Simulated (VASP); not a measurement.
Input of a VASP 6.6.1 run:

The input INCAR:

```
PREC = Accurate ; ENCUT = 600
EDIFF = 1E-7 ; ISMEAR = 1
SIGMA = 0.1 ; LREAL = False
LASPH = True ; NELM = 80
ALGO = Normal ; ISIF = 3
LWAVE = False ; LCHARG = False
METAGGA = R2SCAN ; LMIXTAU = True
IBRION = 2 ; NSW = 90
EDIFFG = -0.005 ; KPAR = 4
```

File KPOINTS:

```
Automatic mesh
0
Gamma
  12 12 6
```

Contents of POSCAR:

```
NbSb2                                   
1.0
    5.1426920113     -1.8377328667     -0.0061549998
    5.1426920113      1.8377328667     -0.0061549998
   -4.2025980526      0.0000000000      7.2709587533
  Nb              Sb            
     2     4
Direct
     0.8481207749596731    0.8481207749596731    0.3093014729963670
     0.1518792250403269    0.1518792250403269    0.6906985270036331
     0.1490241061287125    0.1490241061287125    0.0357746066834203
     0.8509758938712872    0.8509758938712872    0.9642253933165799
     0.5953517516690946    0.5953517516690946    0.3904904355417968
     0.4046482483309055    0.4046482483309055    0.6095095644582033
```

Potentials or basis: VASP PAW PBE potentials, release 64 (Nb_sv, Sb).

The run is started by

```sh
$ cat potpaw_PBE.64/Nb_sv/POTCAR potpaw_PBE.64/Sb/POTCAR > POTCAR
$ mpirun -np 4 vasp_std > vasp.out
```

(1) Estimate the band gap on the k mesh.

(2) What does it give for the relaxed cell?

## Answers

(1) none (metal or under the smearing width).

(2) a = 5.462 Å, b = 5.462 Å, c = 8.399 Å, α = 118.17°, β = 118.17°, γ = 39.33°.

The r2SCAN cell relaxation behind this (6 atoms in its input) took 48 min of wall time on 4 MPI ranks of Intel Xeon 6975P-C (Granite Rapids). The host was shared with other jobs.
